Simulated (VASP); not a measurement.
# TlPd3 (I4/mmm) in VASP: notebook, part 2 of 3

VASP 6.6.1.

### 4 Electric field gradients, PBEsol

This run uses another cell than the first one, of 16.11 Å³/atom.

INCAR reads:

```
SYSTEM = TlPd3
PREC = Accurate ; ENCUT = 520
EDIFF = 1E-8 ; ISMEAR = -1
SIGMA = 0.08 ; LREAL = .False.
LASPH = .True. ; NELM = 60
ALGO = Normal ; ISIF = 2
LWAVE = .False. ; LCHARG = .False.
GGA = PS ; LEFG = .True.
NBANDS = 30
```

KPOINTS reads:

```
Automatic mesh
0
Gamma
  12 12 12
  0 0 0
```

POSCAR reads:

```
TlPd3
1.0
   -2.0730000000      2.0730000000      3.7485000000
    2.0730000000     -2.0730000000      3.7485000000
    2.0730000000      2.0730000000     -3.7485000000
Tl Pd
1 3
Direct
    0.0000000000      0.0000000000      0.0000000000
    0.7500000000      0.2500000000      0.5000000000
    0.2500000000      0.7500000000      0.5000000000
    0.5000000000      0.5000000000      0.0000000000
```

Potentials or basis: VASP PAW PBE potentials, release 64 (Tl_d, Pd).

The run is started by

```bash
$ cat potpaw_PBE.64/Tl_d/POTCAR potpaw_PBE.64/Pd/POTCAR > POTCAR
$ mpirun -np 1 vasp_std > vasp.out
```

OUTCAR:

```text
SYSTEM = TlPd3
   PREC = Accurate
   ENCUT = 520
   EDIFF = 1E-8
   ISMEAR = -1
   LREAL = .False.
   LASPH = .True.
   NELM = 60
   ISIF = 2
   GGA = PS

 ion  position               nearest neighbor table
   1  0.000  0.000  0.000-   2 2.79   3 2.79   2 2.79   3 2.79   2 2.79   3 2.79   2 2.79   3 2.79
                             4 2.93   4 2.93   4 2.93   4 2.93   4 3.75   4 3.75
   2  0.750  0.250  0.500-   4 2.79   1 2.79   4 2.79   1 2.79   1 2.79   4 2.79   1 2.79   4 2.79
                             3 2.93   3 2.93   3 2.93   3 2.93
   3  0.250  0.750  0.500-   1 2.79   4 2.79   1 2.79   4 2.79   1 2.79   4 2.79   1 2.79   4 2.79
                             2 2.93   2 2.93   2 2.93   2 2.93
   4  0.500  0.500  0.000-   3 2.79   2 2.79   3 2.79   2 2.79   2 2.79   3 2.79   2 2.79   3 2.79
                             1 2.93   1 2.93   1 2.93   1 2.93   1 3.75   1 3.75

  LATTYP: Found a body centered tetragonal cell.
 ALAT       =     4.1460000000
 C/A-ratio  =     1.8082489146

  Lattice vectors:

 A1 = (  -2.0730000000,   2.0730000000,   3.7485000000)
 A2 = (   2.0730000000,  -2.0730000000,   3.7485000000)
 A3 = (   2.0730000000,   2.0730000000,  -3.7485000000)

Analysis of symmetry for initial positions (statically):
=====================================================================
 Subroutine PRICEL returns:
 Original cell was already a primitive cell.

 Routine SETGRP: Setting up the symmetry group for a
 body centered tetragonal supercell.

 Subroutine GETGRP returns: Found 16 space group operations
 (whereof 16 operations were pure point group operations)
 out of a pool of 16 trial point group operations.

The static configuration has the point symmetry D_4h.

Analysis of symmetry for dynamics (positions and initial velocities):
=====================================================================
 Subroutine PRICEL returns:
 Original cell was already a primitive cell.

 Routine SETGRP: Setting up the symmetry group for a
 body centered tetragonal supercell.

 Subroutine GETGRP returns: Found 16 space group operations
 (whereof 16 operations were pure point group operations)
 out of a pool of 16 trial point group operations.

The dynamic configuration has the point symmetry D_4h.

 Subroutine INISYM returns: Found 16 space group operations
 (whereof 16 operations are pure point group operations),
 and found     1 'primitive' translations

----------------------------------------------------------------------------------------

                                     Primitive cell

  volume of cell :      64.4342

  direct lattice vectors                    reciprocal lattice vectors
    -2.073000000  2.073000000  3.748500000     0.000000000  0.241196334  0.133386688
     2.073000000 -2.073000000  3.748500000     0.241196334  0.000000000  0.133386688
     2.073000000  2.073000000 -3.748500000     0.241196334  0.241196334  0.000000000

  length of vectors
     4.758771927  4.758771927  4.758771927     0.275622350  0.275622350  0.341103126

  position of ions in fractional coordinates (direct lattice)
     0.000000000  0.000000000  0.000000000
[... 98 lines left out ...]
   EFERMI_NEDOS =   21; number of points for ismear=-14 and -15
   IALGO  =     38    algorithm
   IMIX   =      4    mixing-type and parameters
     AMIX     =   0.40;   BMIX     =  1.00
     AMIX_MAG =   1.60;   BMIX_MAG =  1.00
  volume/ion in A,a.u.               =      16.11       108.71
  Fermi-wavevector in a.u.,A,eV,Ry     =   1.430624  2.703488 27.846854  2.046686
  Thomas-Fermi vector in A             =   2.550449
   LORBIT       =      0    0 simple, 1 ext, 2 COOP (PROOUT), +10 PAW based schemes
   GGA     = PS    functional components
   LHFCALC =     F    Hartree Fock is set to
   AEXX    =    0.0000 exact exchange contribution
   IVDW    =     0    specifies the selected vdW correction
   LEPSILON=     F    determine dielectric tensor
   LRPA    =     F    only Hartree local field effects (RPA)
 non-spin polarized calculation
  energy-cutoff  :      520.00
  volume of cell :       64.43
 maximum number of plane-waves:      1766
   NGX = 17   NGY = 17   NGZ = 17

 number of electron      43.0000005 magnetization

 Free energy of the ion-electron system (eV)
  ---------------------------------------------------
  ext. energy  EPLUGINS =         0.00000000
  ---------------------------------------------------
  free energy    TOTEN  =       -21.43389154 eV

  energy without entropy =      -21.39928220  energy(sigma->0) =      -21.41658687

 E-fermi :   9.7977     XC(G=0): -13.0095

 val. band max:        9.7839547447   @ k =   0.3333   0.3333  -0.0000
 cond. band min:       9.8024858459   @ k =   0.4167   0.2500   0.1667
 fundamental gap:      0.0185311012
 Fermi energy:         9.7977203576

 k-point     1 :       0.0000    0.0000    0.0000
  band No.  band energies     occupation
      1      -1.5905      2.00000
      2      -1.5618      2.00000
      3      -1.5434      2.00000
      4      -1.5396      2.00000
      5      -1.5396      2.00000
      6       0.2620      2.00000
[... 781 lines left out ...]
     29      20.8582      0.00000
     30      21.4733      0.00000

 [... further k-points ...]

------------------------ aborting loop because EDIFF is reached ----------------------------------------

  FORCE on cell =-STRESS in cart. coord.  units (eV):
  Direction    XX          YY          ZZ          XY          YZ          ZX
  --------------------------------------------------------------------------------------
  -------------------------------------------------------------------------------------
  Total       -0.0668326     -0.0668326      0.0667532      0.0000000      0.0000000      0.0000000
  in kB       -1.6618153     -1.6618153      1.6598421      0.0000000      0.0000000      0.0000000
  external PRESSURE =      -0.5545961 kB  Pullay stress =       0.0000000 kB

 VOLUME and BASIS-vectors are now :
 -----------------------------------------------------------------------------
  energy-cutoff  :      520.00
  volume of cell :       64.43
      direct lattice vectors                 reciprocal lattice vectors
    -2.073000000  2.073000000  3.748500000     0.000000000  0.241196334  0.133386688
     2.073000000 -2.073000000  3.748500000     0.241196334  0.000000000  0.133386688
     2.073000000  2.073000000 -3.748500000     0.241196334  0.241196334  0.000000000

 POSITION                                       TOTAL-FORCE (eV/Angst)
 -----------------------------------------------------------------------------------
      0.00000      0.00000      0.00000         0.000000      0.000000     -0.000000
      0.00000      2.07300      1.87425        -0.000000      0.000000     -0.000000
      2.07300      0.00000      1.87425        -0.000000     -0.000000      0.000000
      0.00000      0.00000      3.74850         0.000000      0.000000     -0.000000
 -----------------------------------------------------------------------------------
    total drift:                               -0.000000      0.000000      0.000000

  FREE ENERGIE OF THE ION-ELECTRON SYSTEM (eV)
  ---------------------------------------------------
  free  energy   TOTEN  =       -21.4338915388 eV

  energy  without entropy=      -21.3992822027  energy(sigma->0) =      -21.41658687

 Electric field gradients (V/A^2)
---------------------------------------------------------------------
 ion       V_xx      V_yy      V_zz      V_xy      V_xz      V_yz
---------------------------------------------------------------------
   1      17.250    17.250   -34.499     0.001     0.001     0.001
   2      -9.600    -9.600    19.200     0.000    -0.000    -0.000
   3      -9.600    -9.600    19.200     0.000    -0.000    -0.000
   4      12.988    12.988   -25.977     0.000    -0.000    -0.000
---------------------------------------------------------------------

 Electric field gradients after diagonalization (V/A^2)
 (convention: |V_zz| > |V_xx| > |V_yy|)
----------------------------------------------------------------------
 ion       V_xx      V_yy      V_zz     asymmetry (V_yy - V_xx)/ V_zz
----------------------------------------------------------------------
   1      17.251    17.249   -34.499       0.000
   2      -9.600    -9.600    19.200       0.000
   3      -9.600    -9.600    19.200       0.000
   4      12.989    12.988   -25.977       0.000
----------------------------------------------------------------------

           NMR quadrupolar parameters

 Cq : quadrupolar parameter    Cq=e*Q*V_zz/h
 eta: asymmetry parameters     (V_yy - V_xx)/ V_zz
 Q  : nuclear electric quadrupole moment in mb (millibarn)
----------------------------------------------------------------------
 ion       Cq(MHz)       eta       Q (mb)
----------------------------------------------------------------------
   1      -0.083       0.000       1.000
   2       0.046       0.000       1.000
   3       0.046       0.000       1.000
   4      -0.063       0.000       1.000
----------------------------------------------------------------------
```

Run time: 4.5 min. Hardware: 1 thread of Intel Xeon Platinum 8259CL at 2.50GHz (Skylake/Cascade Lake), shared host; peak memory 0.41 GiB.

What came out:

- Free energy: -21.4339 eV
- Pressure: -0.1 GPa
- Band gap on the k mesh: zero (an odd number of electrons rules out a gap without spin polarisation)
- Largest electric field gradient by atom: Tl -34.5; Pd +19.2, -26.0 (each value once) V/Å²

Levels at points of the mesh, in eV from the Fermi level:
| k point | band 18 | band 19 | band 20 | band 21 | band 22 | band 23 | band 24 | band 25 |
| --- | --- | --- | --- | --- | --- | --- | --- | --- |
| (0.00, 0.00, 0.00) | -0.89 | -0.79 | -0.79 | -0.31 | 2.48 | 3.56 | 5.77 | 5.77 |
| (0.50, 0.00, 0.00) | -1.48 | -1.47 | -1.40 | -0.53 | -0.20 | 2.83 | 3.86 | 6.31 |
| (0.50, 0.50, 0.00) | -1.10 | -0.86 | -0.68 | -0.60 | -0.57 | -0.44 | 0.87 | 3.50 |
| (0.50, 0.50, 0.50) | -1.02 | -0.51 | -0.31 | -0.30 | -0.30 | 0.62 | 0.62 | 5.43 |

Electric field gradients, principal values (V/Å²):
| atom | least | middle | greatest (by size) |
| --- | --- | --- | --- |
| 1 Tl | 17.249 | 17.251 | -34.499 |
| 2 Pd | -9.600 | -9.600 | 19.200 |
| 3 Pd | -9.600 | -9.600 | 19.200 |
| 4 Pd | 12.988 | 12.989 | -25.977 |

Caveat: without QUAD_EFG the Cq values of the log hold for a quadrupole moment of 1 mb, not for the nuclei; the PAW data sets were made with another functional, which shifts forces and pressure a little; spin-orbit coupling is left out, which moves the levels of the heavy elements.

[end of part 2 of 3]

The gap in the log of VASP goes by the Fermi energy; the results here count the filled bands.